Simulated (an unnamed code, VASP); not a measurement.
# Cross-check of Be53C27 (V_Be) between VASP and the unnamed code

One calculation is typed for both programs; each brings its own data sets. How far apart do they land? The structure shown is the end of the unnamed-code relaxation below.

Program: the unnamed code. Level of theory: plane waves, with VASP 6.6.1 beside it; PBE0. Results are calculated unless marked as measured.

In doubt: the hybrid run may have settled on a false gap or state, so the values of those runs are not to be relied on; a hybrid run on one k-point, which bears on gaps, levels and energies.

### Step 1. Starting point

The cell holds 80 atoms: 53 Be and 27 C. Its edges and angles: a = 9.134 Å, b = 9.134 Å, c = 9.134 Å, α = 60.0°, β = 60.0°, γ = 60.0°. It derives from Be2C (Be2C (Fm-3m)). Nearest the centre at fractional (0.417, 0.417, 0.417): C67 at 1.96 Å, C68 at 1.96 Å, C70 at 1.97 Å, C76 at 1.97 Å, Be19 at 1.98 Å, Be21 at 1.98 Å, Be25 at 1.98 Å, Be3 at 2.00 Å.

As a file:

```xyz
80
Lattice="0.0000 6.4587 6.4587 6.4587 0.0000 6.4587 6.4587 6.4587 0.0000" Properties=species:S:1:pos:R:3 pbc="T T T"
Be    3.2316    3.2204    3.2254
Be    1.0751    1.0818    1.0869
Be    5.3859    5.3808    3.3856
Be    3.2260    3.2326    1.0868
Be    7.5459    7.5346    3.2253
Be    5.3798    5.3867    1.1265
Be    5.3857    3.3810    5.3857
Be    3.2260    1.0819    3.2377
Be    7.3856    5.3810    5.3858
Be    5.3553    3.2443    3.2494
Be    9.6882    7.5368    5.3870
Be    7.5221    5.4112    3.2496
Be    7.5459    3.2204    7.5397
Be    5.3798    1.1217    5.3916
Be    9.6882    5.3821    7.5417
Be    7.5220    3.2445    5.4161
Be   11.8429    7.5368    7.5417
Be    9.6449    5.3867    5.3916
Be    3.4039    5.3800    5.3849
Be    1.0742    3.2334    3.2384
Be    5.3865    7.3617    5.3848
Be    3.2344    5.3648    3.2504
Be    7.5448    9.6803    5.3881
Be    5.4018    7.5324    3.2505
Be    5.3865    5.3801    7.3672
Be    3.2343    3.2454    5.3697
Be    7.5329    7.5269    7.5318
Be    9.6982    9.6921    7.5318
Be    7.5210    7.5324    5.3695
Be    7.5448    5.3832    9.6852
Be    5.4018    3.2455    7.5371
Be    9.6982    7.5269    9.6971
Be    7.5211    5.3647    7.5372
Be   11.8419    9.6802    9.6851
Be    9.6794    7.5459    7.5506
Be    3.2313    7.5349    7.5400
Be    1.1144    5.3874    5.3922
Be    5.3903    9.6794    7.5418
Be    3.2355    7.5311    5.4158
Be    7.5457   11.8349    7.5419
Be    5.3793    9.6517    5.3921
Be    5.3902    7.5368    9.6844
Be    3.2355    5.4109    7.5360
Be    7.5326    9.6925    9.6974
Be    5.3558    7.5312    7.5360
Be    9.6882   11.8349    9.6843
Be    7.5370    9.6881    7.5516
Be    7.5455    7.5370   11.8397
Be    5.3793    5.3872    9.6569
Be    9.6882    9.6793   11.8397
Be    7.5370    7.5468    9.6931
Be   11.8470   11.8367   11.8417
Be    9.6785    9.6881    9.6931
C     6.4634    6.4627    0.0089
C     2.1533    2.1546    0.0110
C     4.3037    4.3032    0.0088
C     2.1533    0.0062    2.1595
C     4.3017    2.1545    2.1595
C     6.4633    4.3033    2.1650
C    10.7623    6.4627    4.3080
C     6.4633    2.1601    4.3081
C     8.6064    4.3032    4.3081
C     6.4625    8.6139    2.1600
C     2.1527    4.3041    2.1600
C     4.3038    6.4626    2.1627
C     8.6114    8.6139    4.3089
C     4.2474    4.2480    4.2529
C     6.5185    6.5193    4.2528
C    10.7625    8.6166    6.4675
C     6.5184    4.2481    6.5242
C     8.6084    6.4625    6.4673
C     6.4611   10.7641    4.3102
C     2.1584    6.4651    4.3077
C     4.3014    8.6081    4.3077
C     8.6172   10.7616    6.4700
C     4.2472    6.5193    6.5242
C     6.4637    8.6081    6.4700
C    10.7600   10.7614    8.6130
C     6.4635    6.4651    8.6130
C     8.6131    8.6119    8.6167
```

### Step 2. The unnamed code: relaxation, PBE0

The unnamed code runs on its default PAW (the set named soft_2) files.

This run makes the geometry at which the two programs are then compared.

input.yaml reads:

```yaml
crystal:
  checkpoint: "../q0_M2.relax.run"
  host: checkpoint
basis:
  ecutwfc: 420
  xc_grid: 2
hamiltonian:
  xc: pbe0
kpoints:
  mp_grid: { grid: [1, 1, 1] }
magnetization:
  spin_polarized: true
  initial_magnetization: 2
  spin_locking: { lock_magnetization: hard }
scf:
  occupations: { method: fixed }
  max_iter: 60
output:
  forces: true
  charged_corrections:
    epsilon: 6.97
    static_epsilon: 14.34
    defect_position: [0.416667, 0.416667, 0.416667]
relax:
  f_tol: 0.03
  max_steps: 40
  escape_saddle: false
checkpoint:
  read: "../q0_M2.relax.run"
  write: "../q0_M2.hrelax.run"
  compress: false
  write_wavefunctions: true
  write_every: 100000
```

The run is started by

```
> dft run input.yaml --threads 32 --pin off --max-ram 131891MiB --backend cuda --events-out ev --progress --plain --runs-dir out
```

Numbers of over 12 decimals in the logs are rounded to 6 here.

The log of the run:

```text
Warning: checkpoint.read: hamiltonian.xc differs: saved pbesol, current pbe0; the SCF iterates under this deck's functional from the saved state
crystal.checkpoint: the structure is that of <dir>, a `relax` run, at its step 8: its result, under pbesol at a charge of 0 e; 80 atoms read, 0 with a starting moment; this deck's functional is pbe0; crystal.structure_sha256 for this input is
Engine: dft, aarch64-unknown-linux-gnu
Pseudopotentials: kind: paw
Pseudopotential: Be, paw, valence charge 2, recommended cutoff 420 eV (normal), Be.paw
Pseudopotential: C, paw, valence charge 4, recommended cutoff 420 eV (normal), C.paw
Functional definition: PBE0
  parameter a = 0.25
  parameter kappa = 0.804
  parameter beta = 0.066725
  exchange = (1 - a)*pbe_x(kappa = kappa, mu = beta*pi^2/3) + a*exact_x
  correlation = pbe_c(beta = beta)
davidson cushion auto → on  (no smearing: the cushion is to keep the highest requested band from converging to the state above it; pin scf.eigensolver.cushion to override)
device memory: the entry about to start is reckoned to put 4.1 GiB on a device that reports 182.5 GiB free
GPU FFT provider: cuFFT
GPU libraries: cuBLAS 13.8.1, cuFFT 12.4.0, cuSOLVER 12.3.2
GPU matrix products: emulated (plane waves: as basis.precision tells), large ones in fixed point in workspaces of 1.00 GiB
Crystal: 80 atoms, lattice volume = 538.841 Å³
Basis set: ecut = 420 eV, 10489 PW (Γ), exchange–correlation on 128×128×128 points (8 copies of the dense FFT grid, shifted against one another)
Bands: 188, of which v1, the nominal top of the filled ones, is band 107 counted from 1 (106 counted from 0)
Symmetry: 1 space group operations
Space group: P1 (ITA 1), of the structure as read, at distance tolerance 8.1e-5 Å
Magnetic group: BNS 1.1 (UNI 1), of the structure as read, at distance tolerance 8.1e-5 Å
k-points: 1
Non-local potential: Be, projectors of the file, l = 0: 2, l = 1: 2, l = 2: 1
Non-local potential: C, projectors of the file, l = 0: 2, l = 1: 2, l = 2: 1
PAW form: soft (Blöchl's): semilocal exchange-correlation on the pseudo side does not see the compensation charge
PAW frozen core: Be, regenerated for the run's functional, and the local potential with it (the file was generated under x = pbe(κ = 0.804, μ = 0.219515), c = pbe(β = 0.066725))
PAW frozen core: C, regenerated for the run's functional, and the local potential with it (the file was generated under x = pbe(κ = 0.804, μ = 0.219515), c = pbe(β = 0.066725))
PAW one-centre angular grid: Be, 110 points (default); XC on 64 Gauss nodes
PAW one-centre angular grid: C, 110 points (default); XC on 64 Gauss nodes
Initial density: read from a saved state, or passed on in memory by an earlier SCF of this step, an earlier step, the calling program or the single point that the run made first
Starting moments: Σ|m| = 2 μB on 80 of 80 sites; this step starts from the density that it was given
Initial wavefunctions: pseudopotential atomic-orbital guess
GPU buffer pool allocated for 262144 grid points (all kernels)
GPU transforms: local potential and band sums: pruned to the plane-wave sphere, on 64×64×64
Functional: x = pbe(κ = 0.804, μ = 0.219515), c = pbe(β = 0.066725), warm-up for x = 0.75 pbe(κ = 0.804, μ = 0.219515) + 0.25 exact, c = pbe(β = 0.066725)
iter 1 solved again at ethr=7.69e-5 eV; its pass at ethr=1.00e-1 eV (dr2=1.65e-1 eV) is discarded
SCF iter   1: F=—  HF=-11698.591962 eV  |Δ(HF+E_count)|=         —  Δρ=2.54e-3 (↑2.54e-3 ↓2.50e-3)  dr2=1.67e-1  dr2_m=1.68e-5  M=2.000 μB ∫|m|=2.272 μB  Hψ=3058
preconditioner: auto → none  [insulator: Δε(μ)=0.103 eV  Ē_g=13.074 eV  n_scr=112 (ndim 8)  ℏωp=23.4 eV  f_vac=0.000]
SCF iter   2: F=—  HF=-11698.544851 eV  |Δ(HF+E_count)|=   4.71e-2  Δρ=8.48e-4 (↑8.48e-4 ↓8.24e-4)  dr2=1.93e-2  dr2_m=8.11e-6  M=2.000 μB ∫|m|=2.273 μB  Hψ=845
iter 3 solved again at ethr=3.72e-7 eV; its pass at ethr=9.00e-6 eV (dr2=7.95e-4 eV) is discarded
SCF iter   3: F=—  HF=-11698.540587 eV  |Δ(HF+E_count)|=   4.26e-3  Δρ=2.41e-4 (↑2.41e-4 ↓2.26e-4)  dr2=7.98e-4  dr2_m=2.63e-6  M=2.000 μB ∫|m|=2.275 μB  Hψ=1827
SCF iter   4: F=—  HF=-11698.540932 eV  |Δ(HF+E_count)|=   3.45e-4  Δρ=1.83e-4 (↑1.35e-4 ↓1.83e-4)  dr2=2.03e-3  dr2_m=7.07e-6  M=2.000 μB ∫|m|=2.277 μB  Hψ=1194  recentre
SCF iter   5: F=—  HF=-11698.540550 eV  |Δ(HF+E_count)|=   3.82e-4  Δρ=5.33e-5 (↑5.33e-5 ↓4.98e-5)  dr2=7.46e-5  dr2_m=1.29e-7  M=2.000 μB ∫|m|=2.277 μB  Hψ=1095
SCF iter   6: F=—  HF=-11698.540529 eV  |Δ(HF+E_count)|=   2.01e-5  Δρ=1.79e-5 (↑1.79e-5 ↓1.47e-5)  dr2=6.18e-6  dr2_m=5.48e-8  M=2.000 μB ∫|m|=2.277 μB  Hψ=904
SCF iter   7: F=—  HF=-11698.540528 eV  |Δ(HF+E_count)|=   1.09e-6  Δρ=8.47e-6 (↑8.47e-6 ↓6.87e-6)  dr2=7.00e-7  dr2_m=3.34e-8  M=2.000 μB ∫|m|=2.277 μB  Hψ=1008
SCF iter   8: F=—  HF=-11698.540529 eV  |Δ(HF+E_count)|=   2.27e-7  Δρ=2.46e-6 (↑2.27e-6 ↓2.46e-6)  dr2=2.35e-7  dr2_m=5.73e-9  M=2.000 μB ∫|m|=2.277 μB  Hψ=1064
[...]
SCF 1 converged in 9 iterations: F = -11698.540529 eV  dr2 = 1.41e-8
  greatest PAW one-centre occupation: 0.627 electrons in one spin orbital (limit 2), on the C atom at site 43 (counted from 0), in its partial waves of l = 0
[...]
hybrid outer 1: dexx = +6.846e-2 eV, tail = 4.59e-5 eV
GPU FFT provider: cuFFT
GPU libraries: cuBLAS 13.8.1, cuFFT 12.4.0, cuSOLVER 12.3.2
GPU matrix products: emulated (plane waves: as basis.precision tells), large ones in fixed point in workspaces of 1.00 GiB
GPU buffer pool allocated for 262144 grid points (all kernels)
GPU transforms: local potential and band sums: pruned to the plane-wave sphere, on 64×64×64
Exchange kernel: α = 0.2500, full range, Wigner–Seitz truncation, v(0) = 2295.5441 eV·Å³, q-mesh 1×1×1, nearest image of the exchange supercell L = 9.13 Å, pair-density grid 36×36×36, without the augmentation charges, whose exchange is taken in its separable form (sized by the pseudopotential files, 50×50×50 at the most)
Frozen-core exchange: fock
SCF iter   1: F=—  HF=-11711.965337 eV  |Δ(HF+E_count)|=         —  Δρ=2.70e-5 (↑9.34e-6 ↓2.70e-5)  dr2=3.60e-6  dr2_m=1.37e-6  M=2.000 μB ∫|m|=2.527 μB  Hψ=878
preconditioner: auto → none  [insulator: Δε(μ)=1.201 eV  Ē_g=15.673 eV  n_scr=112 (ndim 8)  ℏωp=23.4 eV  f_vac=0.000]
SCF iter   2: F=—  HF=-11711.965338 eV  |Δ(HF+E_count)|=   1.31e-6  Δρ=2.27e-5 (↑6.10e-6 ↓2.27e-5)  dr2=2.08e-6  dr2_m=8.98e-7  M=2.000 μB ∫|m|=2.528 μB  Hψ=1064
SCF iter   3: F=—  HF=-11711.965339 eV  |Δ(HF+E_count)|=   5.42e-7  Δρ=1.17e-5 (↑1.17e-5 ↓1.95e-6)  dr2=9.33e-7  dr2_m=1.69e-7  M=2.000 μB ∫|m|=2.530 μB  Hψ=1163
SCF iter   4: F=—  HF=-11711.965338 eV  |Δ(HF+E_count)|=   3.31e-7  Δρ=7.01e-6 (↑7.01e-6 ↓2.82e-6)  dr2=1.34e-7  dr2_m=1.13e-7  M=2.000 μB ∫|m|=2.530 μB  Hψ=915
SCF iter   5: F=—  HF=-11711.965339 eV  |Δ(HF+E_count)|=   1.69e-7  Δρ=3.88e-6 (↑1.57e-6 ↓3.88e-6)  dr2=3.14e-7  dr2_m=8.84e-9  M=2.000 μB ∫|m|=2.530 μB  Hψ=1271
SCF iter   6: F=-11711.965338 eV  HF=-11711.965338 eV  |Δ(HF+E_count)|=   1.01e-7  Δρ=5.95e-7 (↑2.89e-7 ↓5.95e-7)  dr2=7.18e-9  dr2_m=4.00e-10  M=2.000 μB ∫|m|=2.531 μB  Hψ=1163
SCF 3 converged in 6 iterations: F = -11711.965338 eV  dr2 = 7.18e-9
  Residual-converged pass: ⟨swp⟩=2.0  Hψ=513  notcnv=0  max |occ|·‖R‖ = 6.5e-6 eV (tolerance 6.7e-6 eV)  dr2=7.17e-9  dr2_m=3.94e-10  dr2_onsite=7.43e-11  max |Δocc| = 0.0e0
hybrid outer 2: dexx = +1.730e-6 eV, tail = 1.70e-8 eV, Δε = 1.11e-3 eV (about 2.76e-5 eV left of the loop's levels), ΔF = 4.54e-4 eV/Å (tail 3.77e-4)
WARN: the filled states extend beyond the cell (their overlap across the Brillouin zone is 0.030, against 0 in a metal and nearly 1 for localised states). With one k-point a hybrid's gap, moments and forces can then be wrong. Use a denser k-mesh, or a larger cell for a defect
this state was not tested for a lower state beside it, because the functional holds exact exchange (a hybrid, or Hartree-Fock), whose exchange loop this test does not read (fock_operator); the stability check (scf.self_checks: high) cannot read this state: a pseudopotential is PAW: the check reads norm-conserving sets alone
relax step   1: F+E_penalty+E_count = -11711.96533850 eV  Δ(F+E_penalty+E_count) = +0.000e0 eV  max|allowed force component| = 2.822e-2 eV/Å  Δτ_max = 0.0000 Å  (21 SCF iters, accepted)
hybrid SCF converged: 2 outer / 12 inner (+9 warm-up), last move |dexx| = 1.73e-6 eV, tail = 1.70e-8 eV
Magnetization: 2.0000 μB (108.0000 up, 106.0000 down)
Absolute magnetization: 2.5332 μB (∫|ρ↑−ρ↓|, with the PAW one-centre terms)
Spin contamination: 0.0051 ħ² per cell (⟨S²⟩ above its minimum at these occupations)
Per-site moments (μB) at R_I (Å): [(2.0232338072896906e-5, 0.731354), (-0.00172873, 0.766334), (0.052913, 0.768321), (0.000590539, 0.752897), (-0.00172836, 0.766387), (0.058637, 0.762560), (1.2867275576990503e-5, 0.731225), (-0.00127582, 0.759392), (0.052934, 0.76
Free energy (F): -11711.965338 eV
Frozen-core exchange: fock
Harris-Foulkes:  -11711.965339 eV  (|F-HF|=5.73e-9)
Internal energy: -11711.965338 eV  (E = F + TS)
E sigma→0 (E₀):  -11711.965338 eV
Fermi energy:    8.769399 (↑ 8.722350, ↓ 8.769399) eV
--- Per-component energies (eV) ---
  E_band       = 357.522184
  E_kinetic    = 3672.554067
  E_local      = -2396.345523  (includes V_loc(G=0)·N_el)
  E_nonlocal   = 923.743277
  E_hartree    = 765.446372
  E_xc         = -1865.903678
  E_vxc        = -2164.257969  (∫ρ·V_xc dr)
  E_exx        = -485.926283  (= α·E_x^exact, valence–valence)
  E_paw        = -5894.229023  (= ΣΔE_a)
  E_vpaw       = -237.213901  (= ΣTr[D̂ρ^β])
  E_aug_tail   = 0.000181  (compensation charges beyond the density's cutoff)
  E_ewald      = -6430.383510
  E_core_change = -0.921220  (= ΣΔE_core)
  E_smearing   = -0.000000  (= −TS)
  E_closure    = 0.000002  (closes the sum)
  Σ components = -11711.965338   (vs F -11711.965338, Δ=0.00e0)
--- Forces (eV/Å), atoms counted from 1 ---
  atom   1  Be     0.02475803     0.01262977     0.01093182
  atom   2  Be    -0.01055599    -0.00142064    -0.00297672
  atom   3  C      0.00175546     0.00471555     0.00437399
  atom   4  Be     0.00040297    -0.00373265     0.01804689
  atom   5  Be     0.00106942     0.01240465    -0.00200122
  atom   6  C     -0.00136578    -0.00079578    -0.00501108
  [... 74 more lines of this table ...]
  max |Σ_I F_I| component: 9.99e-6 eV/Å
--- Band table (eV) ---
  k-point 0 ↑: bands = ["-8.0453", "-6.2955", "-6.2554", "-6.2496", "-6.2493", "-6.1371", "-6.1335", "-6.1332", "-5.9802", "-5.6269", "-5.6268", "-5.6048", "-5.6046", "-5.6038", "-5.2775", "-4.1210", 
  k-point 0 ↓: bands = ["-7.9638", "-6.1996", "-6.1596", "-6.1514", "-6.1511", "-6.0466", "-6.0397", "-6.0394", "-5.8872", "-5.5241", "-5.5239", "-5.5025", "-5.5012", "-5.5010", "-5.1709", "-3.9989", 
  guard bands above this table: 18 of the run's 188 bands. The solve was not asked for them (output.publish_guard_bands: true or output.eigenvalues: true publishes all)
--- Relaxed structure (1 steps of the walk, 1 accepted, 0 SCFs on fresh bases) ---
  F+E_penalty+E_count = -11711.96533850 eV   max|allowed force component| = 2.822e-2 eV/Å
  atoms:
    - { symbol: Be, position: [0.248827, 0.250560, 0.249792] }
    - { symbol: Be, position: [0.084662, 0.083616, 0.082843] }
    - { symbol: C, position: [0.000641447, 0.000741863, -1.170429057765327e-5] }
    - { symbol: Be, position: [0.261696, 0.262486, 0.571411] }
    - { symbol: Be, position: [0.084648, 0.083620, 0.415862] }
    - { symbol: C, position: [0.00094665, 0.000753988, 0.332646] }
  [... 74 more lines of this table ...]
```

The job ended after 4.3 s (1 × NVIDIA GB200 with 32 threads of Arm Neoverse V2, shared host).

In the SCF lines HF is the Harris–Foulkes energy and dr2 the Hartree energy of the density residual, in eV; the loop may stop once dr2 is under the threshold and the program's other checks hold. Hψ counts applications of the Hamiltonian.

(Part 1 of 2 ends here.)

[Lines on the potential files, build, host, timing and source positions are cut from VASP's logs without a mark.]

[Logs are printed without paths, hosts, clocks, repeated set-up lines and the standing remarks that a program may print on its own settings, such as how far it seeks lower states.]

[Hosts, paths, dates, database ids (printed as entryN), source tags and the programs' standing remarks are cut or masked in the printed files.]

[VASP runs that did not converge can be left out without a line of their own.]
